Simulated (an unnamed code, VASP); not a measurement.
## Cross-check of AlAs between VASP and the unnamed code

One calculation is typed for both programs; each brings its own data sets. How far apart do they land? The cell is taken from a series of runs on this material, whose earlier steps may have relaxed, scaled, displaced or heated it; both programs get it as it stands.

Method: plane waves, with VASP 6.6.1 beside it; PBE, in the unnamed code.

## 1. The starting structure

The structure is cubic, space group F-43m (No. 216). Conventional cell: a = 5.530 Å, b = 5.530 Å, c = 5.530 Å, α = 90.00°, β = 90.00°, γ = 90.00°. Nearest to Al lie 4 As at 2.39 Å. As has 4 Al at 2.39 Å nearest. Farther neighbours are not listed.

Structure file:

```
Al As
1.0
     0.00000    2.76518    2.76518
     2.76518    0.00000    2.76518
     2.76518    2.76518    0.00000
Al As
1 1
Direct
  0.00000 0.00000 0.00000
  0.75000 0.75000 0.75000
```

## 2. VASP: zone-centre phonons, PBE, pair 1

Second derivatives magnify differences that forces hide, and they need a tight electronic threshold.

Lines of VASP's logs that name or quote its potential files are left out.

INCAR reads:

```
SYSTEM = AlAs
PREC = Accurate
ENCUT = 500
EDIFF = 1E-08
NELM = 120
ISMEAR = 0
SIGMA = 0.01
LREAL = .FALSE.
ALGO = Normal
GGA = PE
NBANDS = 10
LORBIT = 11
LWAVE = .FALSE.
LCHARG = .FALSE.
ISIF = 2
IBRION = 8
LEPSILON = .TRUE.
LASPH = .TRUE.
GGA_COMPAT = .FALSE.
EFERMI = MIDGAP
KPAR = 2
```

POSCAR reads:

```
AlAs
1.0
    0.0000000000      2.7651802132      2.7651802132
    2.7651802132      0.0000000000      2.7651802132
    2.7651802132      2.7651802132      0.0000000000
Al As
1 1
Direct
    0.0000000000      0.0000000000      0.0000000000
    0.7500000000      0.7500000000      0.7500000000
```

KPOINTS reads:

```
Automatic mesh
0
Gamma
12 12 12
0 0 0
```

Potentials, in the order of the species: Al and As (PBE family, release 64).

The run is started by

```sh
$ mpirun -np 2 vasp_std
```

Numbers of over 12 decimals in the logs are rounded to 6 here.

What it wrote:

```text
[banner, memory and clock lines left out]
running    2 mpi-ranks, on    1 nodes
 distrk:  each k-point on    1 cores,    2 groups
 distr:  one band on    1 cores,    1 groups

 POSCAR found type information on POSCAR AlAs
 POSCAR found :  2 types and       2 ions
 LDA part: xc-table for (Slater+PW92), standard interpolation
 POSCAR, INCAR and KPOINTS ok, starting setup
 FFT: planning ... GRIDC
 FFT: planning ... GRID_SOFT
 FFT: planning ... GRID
 WAVECAR not read
 entering main loop
       N       E                     dE             d eps       ncg     rms          rms(c)
DAV:   1     0.136797464916E+02    0.13680E+02   -0.29287E+03  1448   0.580E+02
DAV:   2    -0.866428451865E+01   -0.22344E+02   -0.21223E+02  1902   0.903E+01
DAV:   3    -0.950026581652E+01   -0.83598E+00   -0.83481E+00  1806   0.183E+01
DAV:   4    -0.950599497465E+01   -0.57292E-02   -0.57287E-02  1734   0.176E+00
DAV:   5    -0.950609042363E+01   -0.95449E-04   -0.95448E-04  1714   0.211E-01    0.344E+00
DAV:   6    -0.930443487023E+01    0.20166E+00   -0.33051E-01  1542   0.231E+00    0.202E+00
DAV:   7    -0.926376514089E+01    0.40670E-01   -0.18694E-01  1706   0.187E+00    0.699E-01
DAV:   8    -0.926428075390E+01   -0.51561E-03   -0.11246E-02  1534   0.556E-01    0.102E-01
DAV:   9    -0.926441401053E+01   -0.13326E-03   -0.36033E-04  1740   0.123E-01    0.577E-02
DAV:  10    -0.926451513481E+01   -0.10112E-03   -0.14721E-04  1596   0.709E-02    0.754E-03
DAV:  11    -0.926451708242E+01   -0.19476E-05   -0.17597E-05  1762   0.191E-02    0.753E-03
DAV:  12    -0.926451674690E+01    0.33552E-06   -0.13696E-06  1590   0.658E-03    0.185E-03
DAV:  13    -0.926451681109E+01   -0.64189E-07   -0.40983E-07  1634   0.299E-03    0.168E-03
DAV:  14    -0.926451682077E+01   -0.96800E-08   -0.38170E-08  1616   0.932E-04
   1 F= -.92645168E+01 E0= -.92645168E+01  d E =0.000000E+00
 Linear response reoptimize wavefunctions to high precision
DAV:   1    -0.926451682492E+01   -0.41478E-08   -0.25304E-09  1580   0.266E-04
DAV:   2    -0.926451682489E+01    0.27910E-10   -0.16066E-11   784   0.298E-05
 Linear response G [H, r] |phi>, progress :
  Direction:   1
       N       E                     dE             d eps       ncg     rms
RMM:   1    -0.454409175861E+02   -0.45441E+02    0.25609E+01  3664   0.446E+01
RMM:   2    -0.360125128525E+02    0.94284E+01   -0.37108E+00  2376   0.112E+01
RMM:   3    -0.359886261512E+02    0.23887E-01   -0.10991E-01  2413   0.149E+00
RMM:   4    -0.359838018576E+02    0.48243E-02   -0.52661E-03  2551   0.248E-01
RMM:   5    -0.359834353774E+02    0.36648E-03   -0.27952E-04  2533   0.487E-02
RMM:   6    -0.359834120056E+02    0.23372E-04    0.75952E-06  2628   0.108E-02
RMM:   7    -0.359834123933E+02   -0.38769E-06    0.41582E-06  2613   0.249E-03
RMM:   8    -0.359834104761E+02    0.19172E-05    0.10433E-05  2723   0.632E-04
RMM:   9    -0.359834131029E+02   -0.26267E-05   -0.12389E-05  2451   0.185E-04
RMM:  10    -0.359834129459E+02    0.15702E-06   -0.61815E-07  1851   0.797E-05
RMM:  11    -0.359834130220E+02   -0.76112E-07    0.99280E-07  1464   0.634E-05
RMM:  12    -0.359834129986E+02    0.23400E-07    0.87461E-07  1250   0.630E-05
RMM:  13    -0.359834130146E+02   -0.15989E-07    0.63975E-07   996   0.631E-05
RMM:  14    -0.359834130086E+02    0.59366E-08    0.85135E-08   892   0.630E-05
 Linear response G [H, r] |phi>, progress :
  Direction:   2
       N       E                     dE             d eps       ncg     rms
RMM:   1    -0.465067925424E+02   -0.46507E+02   -0.17771E+01  3613   0.430E+01
RMM:   2    -0.378277466373E+02    0.86790E+01   -0.30965E+00  2368   0.106E+01
RMM:   3    -0.378137689372E+02    0.13978E-01   -0.99573E-02  2420   0.139E+00
RMM:   4    -0.378089819024E+02    0.47870E-02   -0.51007E-03  2557   0.234E-01
RMM:   5    -0.378086167318E+02    0.36517E-03   -0.27310E-04  2536   0.463E-02
RMM:   6    -0.378085933684E+02    0.23363E-04    0.72873E-06  2638   0.101E-02
RMM:   7    -0.378085936414E+02   -0.27299E-06   -0.17778E-06  2624   0.233E-03
RMM:   8    -0.378085912261E+02    0.24152E-05   -0.29546E-05  2722   0.598E-04
RMM:   9    -0.378085941094E+02   -0.28833E-05   -0.34759E-05  2432   0.192E-04
RMM:  10    -0.378085947522E+02   -0.64280E-06   -0.22366E-06  1800   0.972E-05
RMM:  11    -0.378085946308E+02    0.12143E-06    0.16227E-06  1408   0.830E-05
RMM:  12    -0.378085946297E+02    0.10709E-08    0.11972E-06  1221   0.827E-05
RMM:  13    -0.378085946302E+02   -0.47381E-09    0.14104E-06   985   0.827E-05
RMM:  14    -0.378085946301E+02    0.63565E-10    0.90715E-07   883   0.826E-05
 Linear response G [H, r] |phi>, progress :
  Direction:   3
       N       E                     dE             d eps       ncg     rms
RMM:   1    -0.249865981315E+02   -0.24987E+02    0.19669E+02  3458   0.422E+01
RMM:   2    -0.229909163808E+02    0.19957E+01   -0.27111E+00  2340   0.990E+00
RMM:   3    -0.229987314697E+02   -0.78151E-02   -0.55010E-02  2381   0.136E+00
[...]
RMM:   7    -0.229990044193E+02   -0.76118E-07   -0.15142E-06  2616   0.245E-03
RMM:   8    -0.229990044302E+02   -0.10889E-07   -0.21270E-06  2620   0.656E-04
RMM:   9    -0.229990044317E+02   -0.15412E-08   -0.26684E-06  2330   0.198E-04
RMM:  10    -0.229990043399E+02    0.91820E-07   -0.20626E-06  1949   0.900E-05
[...]
RMM:   3    -0.967028017376E+00    0.35983E-01   -0.30867E-02  9127   0.821E-01    0.770E-01
RMM:   4    -0.101217106109E+01   -0.45143E-01   -0.32226E-02  9159   0.891E-01    0.162E-01
RMM:   5    -0.103285514622E+01   -0.20684E-01   -0.10943E-03  9193   0.216E-01    0.235E-02
RMM:   6    -0.103329500456E+01   -0.43986E-03   -0.31914E-05  9612   0.292E-02    0.146E-02
RMM:   7    -0.103422702589E+01   -0.93202E-03   -0.16858E-05  9184   0.247E-02    0.171E-03
RMM:   8    -0.103424268684E+01   -0.15661E-04   -0.80042E-07  9928   0.301E-03    0.440E-04
RMM:   9    -0.103424126051E+01    0.14263E-05   -0.60045E-08  9525   0.131E-03    0.134E-04
RMM:  10    -0.103424366971E+01   -0.24092E-05   -0.28713E-08  9777   0.331E-04    0.481E-05
RMM:  11    -0.103424242997E+01    0.12397E-05   -0.43185E-09  8179   0.680E-05    0.135E-05
RMM:  12    -0.103424261275E+01   -0.18278E-06    0.83077E-09  4697   0.343E-05    0.327E-06
 change of polarisation eV/A/(eV/A) component  1 :     1.877     0.513     0.305
 dielectric tensor                  component  1 :     9.032     2.194     1.306
 Linear response to external field, progress :
  Direction:   2
       N       E                     dE             d eps       ncg     rms          rms(c)
RMM:   1    -0.988363375002E+00   -0.98836E+00   -0.39715E+00 12736   0.306E+00
RMM:   2    -0.100301073105E+01   -0.14647E-01   -0.10706E-02  9127   0.543E-01    0.137E+00
RMM:   3    -0.967028579678E+00    0.35982E-01   -0.30874E-02  9127   0.821E-01    0.770E-01
RMM:   4    -0.101217143250E+01   -0.45143E-01   -0.32235E-02  9158   0.891E-01    0.162E-01
RMM:   5    -0.103285539791E+01   -0.20684E-01   -0.10944E-03  9197   0.216E-01    0.235E-02
RMM:   6    -0.103329498148E+01   -0.43958E-03   -0.31914E-05  9609   0.292E-02    0.146E-02
RMM:   7    -0.103422698750E+01   -0.93201E-03   -0.16838E-05  9179   0.247E-02    0.171E-03
RMM:   8    -0.103424271552E+01   -0.15728E-04   -0.79632E-07  9968   0.301E-03    0.440E-04
RMM:   9    -0.103424130751E+01    0.14080E-05   -0.51917E-08  9489   0.131E-03    0.134E-04
RMM:  10    -0.103424370522E+01   -0.23977E-05   -0.13410E-10  9778   0.331E-04    0.480E-05
RMM:  11    -0.103424250247E+01    0.12028E-05    0.38790E-08  8116   0.672E-05    0.145E-05
RMM:  12    -0.103424266731E+01   -0.16484E-06   -0.45592E-08  4694   0.354E-05    0.327E-06
 change of polarisation eV/A/(eV/A) component  2 :     0.414     1.877     0.334
 dielectric tensor                  component  2 :     1.772     9.032     1.429
 Linear response to external field, progress :
  Direction:   3
       N       E                     dE             d eps       ncg     rms          rms(c)
RMM:   1    -0.988473766123E+00   -0.98847E+00   -0.39726E+00 12736   0.306E+00
RMM:   2    -0.100301062946E+01   -0.14537E-01   -0.10701E-02  9126   0.543E-01    0.137E+00
RMM:   3    -0.967028594881E+00    0.35982E-01   -0.30873E-02  9126   0.821E-01    0.770E-01
RMM:   4    -0.101217150790E+01   -0.45143E-01   -0.32235E-02  9158   0.891E-01    0.162E-01
RMM:   5    -0.103285537894E+01   -0.20684E-01   -0.10943E-03  9193   0.216E-01    0.235E-02
RMM:   6    -0.103329499716E+01   -0.43962E-03   -0.31921E-05  9608   0.292E-02    0.146E-02
RMM:   7    -0.103422699469E+01   -0.93200E-03   -0.16835E-05  9184   0.247E-02    0.171E-03
RMM:   8    -0.103424272418E+01   -0.15729E-04   -0.79492E-07  9939   0.301E-03    0.440E-04
RMM:   9    -0.103424131744E+01    0.14067E-05   -0.44395E-08  9500   0.131E-03    0.134E-04
RMM:  10    -0.103424371435E+01   -0.23969E-05    0.20469E-08  9784   0.331E-04    0.480E-05
RMM:  11    -0.103424251077E+01    0.12036E-05    0.50433E-08  8127   0.672E-05    0.145E-05
RMM:  12    -0.103424267612E+01   -0.16535E-06    0.15901E-08  4672   0.354E-05    0.327E-06
 change of polarisation eV/A/(eV/A) component  3 :     0.349     0.469     1.877
 dielectric tensor                  component  3 :     1.494     2.006     9.032
 Linear response DOF=           2
 Linear response progress:
  Degree of freedom:   1/  2
       N       E                     dE             d eps       ncg     rms          rms(c)
RMM:   1    -0.723083068708E-02   -0.72308E-02    0.28248E-04 13354   0.554E-01
RMM:   2    -0.609578595786E-02    0.11350E-02   -0.55705E-04  8700   0.135E-01    0.503E-02
RMM:   3    -0.604352327496E-02    0.52263E-04   -0.30503E-05  9178   0.314E-02    0.313E-02
RMM:   4    -0.603183976328E-02    0.11684E-04   -0.42684E-05  8729   0.309E-02    0.305E-03
RMM:   5    -0.601814086792E-02    0.13699E-04   -0.33592E-06  9380   0.488E-03    0.898E-04
RMM:   6    -0.601291977898E-02    0.52211E-05   -0.57869E-07  9293   0.166E-03    0.329E-04
RMM:   7    -0.601226921573E-02    0.65056E-06   -0.23403E-07  9453   0.494E-04    0.945E-05
RMM:   8    -0.601201103200E-02    0.25818E-06    0.61765E-09  9512   0.137E-04    0.348E-05
RMM:   9    -0.601201357715E-02   -0.25451E-08    0.23245E-08  9616   0.510E-05    0.593E-06
 first order change of Fermi-energy   0.95165E+00
 force on displaced ion       1 direction 1 : -11.158  -0.000  -0.000
 Born effective charge ion    1 direction 1 :   2.068   0.000   0.000
 Linear response progress:
  Degree of freedom:   2/  2
       N       E                     dE             d eps       ncg     rms          rms(c)
RMM:   1    -0.448578310192E-01   -0.44858E-01    0.84406E-02 12648   0.116E+00
RMM:   2    -0.449928976903E-01   -0.13507E-03   -0.96675E-04  8941   0.195E-01    0.908E-02
RMM:   3    -0.452395930160E-01   -0.24670E-03   -0.93649E-05  9231   0.434E-02    0.525E-02
RMM:   4    -0.457776432960E-01   -0.53805E-03   -0.79766E-05  9009   0.418E-02    0.711E-03
RMM:   5    -0.457792975384E-01   -0.16542E-05   -0.47189E-06  9424   0.879E-03    0.241E-03
RMM:   6    -0.457730606354E-01    0.62369E-05   -0.50315E-08  9693   0.111E-03    0.153E-03
RMM:   7    -0.457691714369E-01    0.38892E-05   -0.92084E-08  9390   0.818E-04    0.156E-04
RMM:   8    -0.457689638821E-01    0.20755E-06   -0.19405E-08  9795   0.170E-04    0.459E-05
RMM:   9    -0.457690809266E-01   -0.11704E-06    0.16642E-08  9665   0.657E-05    0.980E-06
RMM:  10    -0.457690925980E-01   -0.11671E-07    0.13713E-08 10265   0.112E-05    0.597E-06
RMM:  11    -0.457691016207E-01   -0.90227E-08    0.64522E-09  9254   0.599E-06    0.153E-06
 first order change of Fermi-energy  -0.95141E+00
 force on displaced ion       2 direction 1 : -11.156   0.000   0.000
 Born effective charge ion    2 direction 1 :  -2.072   0.000   0.000
 Born effective charges drift removed
 Linear response finished
```

From OUTCAR (step 2):

```text
ion  position               nearest neighbor table
   1  0.000  0.000  0.000-   2 2.39   2 2.39   2 2.39   2 2.39
   2  0.750  0.750  0.750-   1 2.39   1 2.39   1 2.39   1 2.39

  LATTYP: Found a face centered cubic cell.
 ALAT       =     5.5303604264

 Subroutine GETGRP returns: Found 24 space group operations
 (whereof 24 operations were pure point group operations)

The static configuration has the point symmetry T_d .

 Found     72 irreducible k-points:

   k-points           NKPTS =     72   k-points in BZ     NKDIM =     72   number of bands    NBANDS=     10

   dimension x,y,z NGX =    30 NGY =   30 NGZ =   30
   dimension x,y,z NGXF=    60 NGYF=   60 NGZF=   60

   ENCUT  =  500.0 eV  36.75 Ry    6.06 a.u.   7.13  7.13  7.13*2*pi/ulx,y,z

   NELECT =       8.0000    total number of electrons

 k-points in reciprocal lattice and weights: Automatic mesh
   0.00000000  0.00000000  0.00000000       0.001
   0.08333333  0.00000000  0.00000000       0.005
   0.16666667  0.00000000  0.00000000       0.005
   0.25000000  0.00000000  0.00000000       0.005
   0.33333333  0.00000000  0.00000000       0.005
   0.41666667  0.00000000  0.00000000       0.005
   0.50000000  0.00000000  0.00000000       0.002
   0.08333333  0.08333333  0.00000000       0.003
   0.16666667  0.08333333  0.00000000       0.014
[...]
-0.33333333  0.50000000  0.16666667       0.007
  -0.25000000  0.50000000  0.25000000       0.003

 average (electrostatic) potential at core
       1 -75.4602       2 -48.9359

  Total        2.4133180      2.4133180      2.4133180      0.0000000      0.0000000      0.0000000
  in kB       91.4375981     91.4375981     91.4375981      0.0000000      0.0000000      0.0000000
  external PRESSURE =      91.4375981 kB  Pullay stress =       0.0000000 kB

  energy-cutoff  :      500.00
  volume of cell :       42.29
      direct lattice vectors                 reciprocal lattice vectors
     0.000000000  2.765180213  2.765180213    -0.180820041  0.180820041  0.180820041
     2.765180213  0.000000000  2.765180213     0.180820041 -0.180820041  0.180820041
     2.765180213  2.765180213  0.000000000     0.180820041  0.180820041 -0.180820041

 POSITION                                       TOTAL-FORCE (eV/Angst)
 -----------------------------------------------------------------------------------
      0.00000      0.00000      0.00000         0.000000      0.000000      0.000000
      4.14777      4.14777      4.14777        -0.000000     -0.000000     -0.000000
 -----------------------------------------------------------------------------------
    total drift:                               -0.000000     -0.000000     -0.000000

 MACROSCOPIC STATIC DIELECTRIC TENSOR (including local field effects in DFT)
 ------------------------------------------------------
           9.031863    -0.000000    -0.000000
          -0.000000     9.031863    -0.000000
          -0.000000     0.000000     9.031863
 ------------------------------------------------------

 PIEZOELECTRIC TENSOR (including local field effects)  for field in x, y, z        (C/m^2)
          XX          YY          ZZ          XY          YZ          ZX
  --------------------------------------------------------------------------------
  x     0.00000    -0.00000    -0.00000     0.00000     0.64411     0.00000
  y    -0.00000     0.00000    -0.00000     0.00000     0.00000     0.64411
  z     0.00000     0.00000     0.00000     0.64411     0.00000     0.00000

 BORN EFFECTIVE CHARGES (including local field effects) (in |e|, cummulative output)
 ---------------------------------------------------------------------------------
 ion    1
    1     2.07157    -0.00000     0.00000
    2    -0.00000     2.07157    -0.00000
    3    -0.00000     0.00000     2.07157
 ion    2
    1    -2.07157     0.00000    -0.00000
    2     0.00000    -2.07157     0.00000
    3     0.00000    -0.00000    -2.07157

 Eigenvectors and eigenvalues of the dynamical matrix
 ----------------------------------------------------

   1 f  =   11.724536 THz    73.667435 2PiTHz  391.088438 cm-1    48.488765 meV
             X         Y         Z           dx          dy          dz
      0.000000  0.000000  0.000000     0.857475    0.000000    0.000000
      4.147770  4.147770  4.147770    -0.514526    0.000000    0.000000

   2 f  =   11.724536 THz    73.667435 2PiTHz  391.088438 cm-1    48.488765 meV
             X         Y         Z           dx          dy          dz
      0.000000  0.000000  0.000000     0.000000   -0.857475    0.000000
      4.147770  4.147770  4.147770     0.000000    0.514526    0.000000

   3 f  =   11.724536 THz    73.667435 2PiTHz  391.088438 cm-1    48.488765 meV
             X         Y         Z           dx          dy          dz
      0.000000  0.000000  0.000000    -0.000000   -0.000000   -0.857475
      4.147770  4.147770  4.147770    -0.000000   -0.000000    0.514526

   4 f/i=    0.000455 THz     0.002859 2PiTHz    0.015175 cm-1     0.001882 meV
             X         Y         Z           dx          dy          dz
      0.000000  0.000000  0.000000    -0.508366   -0.033637   -0.071898
      4.147770  4.147770  4.147770    -0.847209   -0.056057   -0.119820

   5 f/i=    0.000455 THz     0.002859 2PiTHz    0.015175 cm-1     0.001882 meV
             X         Y         Z           dx          dy          dz
      0.000000  0.000000  0.000000     0.056354   -0.481154   -0.173355
      4.147770  4.147770  4.147770     0.093916   -0.801860   -0.288901

   6 f/i=    0.000455 THz     0.002859 2PiTHz    0.015175 cm-1     0.001882 meV
             X         Y         Z           dx          dy          dz
      0.000000  0.000000  0.000000     0.055902    0.179154   -0.479078
      4.147770  4.147770  4.147770     0.093162    0.298566   -0.798400

 MACROSCOPIC STATIC DIELECTRIC TENSOR IONIC CONTRIBUTION
 ------------------------------------------------------
           1.645938    -0.000000     0.000000
          -0.000000     1.645938    -0.000000
           0.000000    -0.000000     1.645938
 ------------------------------------------------------

 ELASTIC MODULI CONTR FROM IONIC RELAXATION (kBar)
 Direction    XX          YY          ZZ          XY          YZ          ZX
 --------------------------------------------------------------------------------
 XX          -0.0000      0.0000      0.0000      0.0000     -0.0000      0.0000
 YY           0.0000     -0.0000     -0.0000      0.0000      0.0000     -0.0000
 ZZ           0.0000     -0.0000     -0.0000     -0.0000      0.0000      0.0000
 XY           0.0000      0.0000     -0.0000   -424.7799      0.0000      0.0000
 YZ          -0.0000      0.0000      0.0000      0.0000   -424.7799      0.0000
 ZX           0.0000     -0.0000      0.0000      0.0000      0.0000   -424.7799
 --------------------------------------------------------------------------------

 PIEZOELECTRIC TENSOR IONIC CONTR  for field in x, y, z        (C/m^2)
          XX          YY          ZZ          XY          YZ          ZX
  --------------------------------------------------------------------------------
  x    -0.00000     0.00000     0.00000    -0.00000    -0.78679     0.00000
  y     0.00000    -0.00000     0.00000     0.00000     0.00000    -0.78679
  z     0.00000     0.00000    -0.00000    -0.78679     0.00000    -0.00000
```

[end of part 1 of 2]

[Lines on the potential files, build, host, timing and source positions are cut from VASP's logs without a mark.]

[Logs are printed without paths, hosts, clocks, repeated set-up lines and the standing remarks that a program may print on its own settings, such as how far it seeks lower states.]

[Hosts, paths, dates, database ids (printed as entryN), source tags and the programs' standing remarks are cut or masked in the printed files.]

[VASP runs that did not converge can be left out without a line of their own.]
